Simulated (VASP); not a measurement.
# MgCuGe (P-6m2) in VASP: relaxation of cell and atoms with PBE

Aim: the relaxation of cell and atoms of MgCuGe with PBE.

All numbers are computed with VASP 6.6.1; they aren't measurements. Logs are shortened: lines on timing, memory, paths and dates and some standing lists are left out, and cuts for length are marked.

## (1) The cell of the first run

Symmetry: P-6m2, No. 187, hexagonal system. Conventional cell: a = 3.807 Å, b = 3.807 Å, c = 4.442 Å, α = 90.00°, β = 90.00°, γ = 120.00°. Mg (site symmetry -6m2) has 6 Cu at 3.12 Å and 6 Ge at 3.12 Å and 6 Mg at 3.81 Å within 4.1 Å. Cu (site symmetry -6m2) has 3 Ge at 2.20 Å within 2.9 Å. Within 2.9 Å of Ge (site symmetry -6m2) lie 3 Cu at 2.20 Å.

## (2) Relaxation of cell and atoms, PBE

File INCAR:

```
SYSTEM = MgCuGe
ALGO = Normal ; EDIFF = 1E-7
EDIFFG = -0.01 ; ENCUT = 600
GGA = PE ; IBRION = 2
ISIF = 3 ; ISMEAR = 0
LASPH = .True. ; LCHARG = .False.
LREAL = .False. ; LWAVE = .False.
NELM = 100 ; NSW = 80
PREC = Accurate ; SIGMA = 0.1
```

File KPOINTS:

```
k-points
0
Gamma
  12 12 10
  0 0 0
```

File POSCAR:

```
MgCuGe
1.0
    3.8068901945      0.0000000000      0.0000000000
   -1.9034450972      3.2968636179      0.0000000000
    0.0000000000      0.0000000000      4.4415517884
Mg Cu Ge
1 1 1
Direct
    0.0000000000      0.0000000000      0.0000000000
    0.3333333333      0.6666666667      0.5000000000
    0.6666666667      0.3333333333      0.5000000000
```

Potentials or basis: VASP PAW PBE potentials, release 64 (Mg, Cu, Ge_d).

Started as:

```console
$ cat potpaw_PBE.64/Mg/POTCAR potpaw_PBE.64/Cu/POTCAR potpaw_PBE.64/Ge_d/POTCAR > POTCAR
$ mpirun -np 1 vasp_std > vasp.out
```

OUTCAR:

```text
SYSTEM = MgCuGe
   EDIFF = 1E-7
   EDIFFG = -0.01
   ENCUT = 600
   GGA = PE
   IBRION = 2
   ISIF = 3
   ISMEAR = 0
   LASPH = .True.
   LREAL = .False.
   NELM = 100
   NSW = 80
   PREC = Accurate

 ion  position               nearest neighbor table
   1  0.000  0.000  0.000-   2 3.12   3 3.12   2 3.12   3 3.12   3 3.12   3 3.12   2 3.12   2 3.12
                             3 3.12   3 3.12   2 3.12   2 3.12
   2  0.333  0.667  0.500-   3 2.20   3 2.20   3 2.20   1 3.12   1 3.12   1 3.12   1 3.12   1 3.12
                             1 3.12
   3  0.667  0.333  0.500-   2 2.20   2 2.20   2 2.20   1 3.12   1 3.12   1 3.12   1 3.12   1 3.12
                             1 3.12

  LATTYP: Found a hexagonal cell.
 ALAT       =     3.8068901945
 C/A-ratio  =     1.1667139217

  Lattice vectors:

 A1 = (   3.8068901945,   0.0000000000,   0.0000000000)
 A2 = (  -1.9034450972,   3.2968636179,   0.0000000000)
 A3 = (   0.0000000000,   0.0000000000,   4.4415517884)

Analysis of symmetry for initial positions (statically):
=====================================================================
 Subroutine PRICEL returns:
 Original cell was already a primitive cell.

 Routine SETGRP: Setting up the symmetry group for a
 hexagonal supercell.

 Subroutine GETGRP returns: Found 12 space group operations
 (whereof 12 operations were pure point group operations)
 out of a pool of 24 trial point group operations.

The static configuration has the point symmetry D_3h.

Analysis of symmetry for dynamics (positions and initial velocities):
=====================================================================
 Subroutine PRICEL returns:
 Original cell was already a primitive cell.

 Routine SETGRP: Setting up the symmetry group for a
 hexagonal supercell.

 Subroutine GETGRP returns: Found 12 space group operations
 (whereof 12 operations were pure point group operations)
 out of a pool of 24 trial point group operations.

The dynamic configuration has the point symmetry D_3h.

 Subroutine INISYM returns: Found 12 space group operations
 (whereof 12 operations are pure point group operations),
 and found     1 'primitive' translations

----------------------------------------------------------------------------------------

                                     Primitive cell

  volume of cell :      55.7450

[... 82 lines left out ...]
   ISTART =      0    job   : 0-new  1-cont  2-samecut
   ICHARG =      2    charge: 1-file 2-atom 10-const
   ISPIN  =      1    spin polarized calculation?
   LNONCOLLINEAR =      F non collinear calculations
   LSORBIT =      F    spin-orbit coupling
   LASPH  =      T    aspherical Exc in radial PAW
   ENCUT  =  600.0 eV  44.10 Ry    6.64 a.u.   7.60  7.60  8.87*2*pi/ulx,y,z
   NELM   =    100;   NELMIN=  2; NELMDL= -5     # of ELM steps
   EDIFF  = 0.1E-06   stopping-criterion for ELM
   LREAL  =      F    real-space projection
   EDIFFG = -.1E-01   stopping-criterion for IOM
   NSW    =     80    number of steps for IOM
   IBRION =      2    ionic relax: 0-MD 1-quasi-New 2-CG
   NFREE  =      1    steps in history (QN), initial steepest desc. (CG)
   ISIF   =      3    stress and relaxation
   ISYM   =      2    0-nonsym 1-usesym 2-fastsym
   POTIM  = 0.5000    time-step for ionic-motion
   TEBEG  =    0.0;   TEEND  =   0.0 temperature during run
   PSTRESS=    0.0 pullay stress
   NELECT =      27.0000    total number of electrons
   NUPDOWN=      -1.0000    fix difference up-down
   EMIN   =  10.00;   EMAX   =-10.00  energy-range for DOS
   EFERMI =   0.00;   METHOD = LEGACY
   ISMEAR =     0;   SIGMA  =   0.10  broadening in eV -4-tet -1-fermi 0-gaus
   EFERMI_NEDOS =   21; number of points for ismear=-14 and -15
   IALGO  =     38    algorithm
   IMIX   =      4    mixing-type and parameters
     AMIX     =   0.40;   BMIX     =  1.00
     AMIX_MAG =   1.60;   BMIX_MAG =  1.00
  volume/ion in A,a.u.               =      18.58       125.40
  Fermi-wavevector in a.u.,A,eV,Ry     =   1.285664  2.429552 22.489495  1.652931
  Thomas-Fermi vector in A             =   2.417785
   LORBIT       =      0    0 simple, 1 ext, 2 COOP (PROOUT), +10 PAW based schemes
   GGA     = PE    functional components
   LHFCALC =     F    Hartree Fock is set to
   AEXX    =    0.0000 exact exchange contribution
   IVDW    =     0    specifies the selected vdW correction
   LEPSILON=     F    determine dielectric tensor
   LRPA    =     F    only Hartree local field effects (RPA)
 conjugate gradient relaxation of ions
 non-spin polarized calculation
 Gauss-broadening in eV      SIGMA  =   0.10
  energy-cutoff  :      600.00
  volume of cell :       55.75
 maximum number of plane-waves:      1884
   NGX = 15   NGY = 15   NGZ = 17

--------------------------------------- Ionic step        1  -------------------------------------------

 number of electron      27.0000026 magnetization

 Free energy of the ion-electron system (eV)
  ---------------------------------------------------
  ext. energy  EPLUGINS =         0.00000000
  ---------------------------------------------------
  free energy    TOTEN  =        -9.27431906 eV

  energy without entropy =       -9.26746824  energy(sigma->0) =       -9.27089365

------------------------ aborting loop because EDIFF is reached ----------------------------------------

  FORCE on cell =-STRESS in cart. coord.  units (eV):
  Direction    XX          YY          ZZ          XY          YZ          ZX
  --------------------------------------------------------------------------------------
  -------------------------------------------------------------------------------------
  Total        5.1170391      5.1170391     -3.5081499      0.0000000     -0.0000000      0.0000000
  in kB      147.0697175    147.0697175   -100.8283513      0.0000000     -0.0000000      0.0000000
  external PRESSURE =      64.4370279 kB  Pullay stress =       0.0000000 kB
[... 1061 lines left out ...]
      6      -4.8124      2.00000
[... 9 lines left out ...]
     16       8.7317      0.00000
     17       9.4681      0.00000

 [... further k-points ...]

[... ionic steps 4 to 9 ...]

--------------------------------------- Ionic step       10  -------------------------------------------

 number of electron      27.0000003 magnetization

------------------------ aborting loop because EDIFF is reached ----------------------------------------
[... 69 lines left out ...]
--------------------------------------- Ionic step       12  -------------------------------------------

 number of electron      27.0000010 magnetization

 Free energy of the ion-electron system (eV)
  ---------------------------------------------------
  ext. energy  EPLUGINS =         0.00000000
  ---------------------------------------------------
  free energy    TOTEN  =       -10.15528502 eV

  energy without entropy =      -10.15086842  energy(sigma->0) =      -10.15307672

 E-fermi :   5.8293     XC(G=0): -10.6962

 val. band max:        5.8171714164   @ k =   0.0833   0.0000   0.1000
 cond. band min:       5.8461766460   @ k =   0.3333   0.0000   0.2000
 fundamental gap:      0.0290052295
 Fermi energy:         5.8292778658
[... 510 lines left out ...]
  FREE ENERGIE OF THE ION-ELECTRON SYSTEM (eV)
  ---------------------------------------------------
  free  energy   TOTEN  =       -10.1552850174 eV

  energy  without entropy=      -10.1508684166  energy(sigma->0) =      -10.15307672

 reached required accuracy - stopping structural energy minimisation
```

OSZICAR:

```text
N       E                     dE             d eps       ncg     rms          rms(c)
DAV:   1     0.180461756337E+03    0.18046E+03   -0.14568E+04  3880   0.348E+03
DAV:   2     0.104071443784E+02   -0.17005E+03   -0.16722E+03  3876   0.529E+02
DAV:   3    -0.103818615072E+02   -0.20789E+02   -0.20507E+02  4354   0.159E+02
DAV:   4    -0.110378442969E+02   -0.65598E+00   -0.65460E+00  5003   0.298E+01
[... 153 lines left out ...]
DAV:   4    -0.101553503006E+02    0.69188E-03   -0.23876E-03  5518   0.636E-01    0.585E-02
DAV:   5    -0.101552882992E+02    0.62001E-04   -0.35283E-04  5925   0.442E-01    0.226E-02
DAV:   6    -0.101552853448E+02    0.29544E-05   -0.40942E-05  5614   0.110E-01    0.934E-03
DAV:   7    -0.101552850309E+02    0.31394E-06   -0.22795E-06  5851   0.292E-02    0.376E-03
DAV:   8    -0.101552850174E+02    0.13461E-07   -0.71940E-07  4734   0.189E-02
  12 F= -.10155285E+02 E0= -.10153077E+02  d E =-.924198E-02
```

CONTCAR:

```text
MgCuGe
   1.00000000000000
     4.2044666373902517    0.0000000000057704    0.0000000000000000
    -2.1022333186349074    3.6411749174000563    0.0000000000000000
     0.0000000000000000   -0.0000000000000000    3.2763053573824736
  Mg              Cu              Ge
     1     1     1
Direct
     0.0000000000000000    0.0000000000000000    0.0000000000000000
     0.3333333332999970    0.6666666667000030    0.5000000000000000
     0.6666666667000030    0.3333333332999970    0.5000000000000000

  0.00000000E+00  0.00000000E+00  0.00000000E+00
  0.00000000E+00  0.00000000E+00  0.00000000E+00
  0.00000000E+00  0.00000000E+00  0.00000000E+00
```

Wall time 19 min (1 thread of Intel Xeon Platinum 8259CL at 2.50GHz (Skylake/Cascade Lake), shared host); peak memory 0.32 GiB.

What came out:

| Quantity | Value |
| --- | --- |
| Free energy | -10.1553 eV |
| Relaxed volume | 16.72 Å³/atom |
| Relaxed cell | a = 4.204 Å, b = 4.204 Å, c = 3.276 Å, α = 90.00°, β = 90.00°, γ = 120.00° |
| Space group after relaxing (to 0.1 Å) | P-6m2 (No. 187) |
| Energy gained by relaxing | 293.7 meV/atom |
| Ionic steps | 12 |
| Pressure after relaxing | 0.0 GPa |
| Band gap on the k mesh | zero (an odd number of electrons rules out a gap without spin polarisation) |

The path:
```tsv
step	energy change (eV)	largest force (eV/Å)	pressure (GPa)	volume (Å³)
1	0.0000	0.0000	6.44	55.75
2	-0.4412	0.0000	-5.12	61.61
3	-0.4407	0.0000	-4.82	61.39
4	-0.6290	0.0000	-3.07	57.32
5	-0.8025	0.0000	1.03	51.51
6	-0.2375	0.0000	23.53	39.99
7	-0.8256	0.0000	2.45	50.05
8	-0.8319	0.0000	4.15	48.60
9	-0.8539	0.0000	0.97	48.69
10	-0.8717	0.0000	2.03	48.70
11	-0.8807	0.0000	-0.31	50.39
12	-0.8810	0.0000	-0.02	50.16
```

Final structure:
```xyz
3
Lattice="4.2045 0.0000 0.0000 -2.1022 3.6412 0.0000 0.0000 0.0000 3.2763" Properties=species:S:1:pos:R:3 pbc="T T T"
Mg    0.0000    0.0000    0.0000
Cu    0.0000    2.4275    1.6382
Ge    2.1022    1.2137    1.6382
```

Levels at points of the mesh, in eV from the Fermi level:
```
           k point  band 9  band 10  band 11  band 12  band 13  band 14  band 15  band 16  band 17
(0.00, 0.00, 0.00)   -3.72    -3.19    -3.19     0.19     0.19     0.49     2.10     2.46     2.46
(0.50, 0.00, 0.00)   -3.71    -3.50    -3.32    -3.21    -2.37     0.33     3.66     7.23     7.40
(0.00, 0.00, 0.50)   -4.04    -3.51    -3.51    -2.73     1.79     1.79     3.02     4.30     4.89
(0.50, 0.00, 0.50)   -3.58    -3.57    -3.41    -2.51    -2.33    -0.78    -0.66     2.80     3.86
```

Caveat: a cell axis changed by over 15 % at a fixed basis, so the end point is rough.

The gap in the log of VASP goes by the Fermi energy; the results here count the filled bands.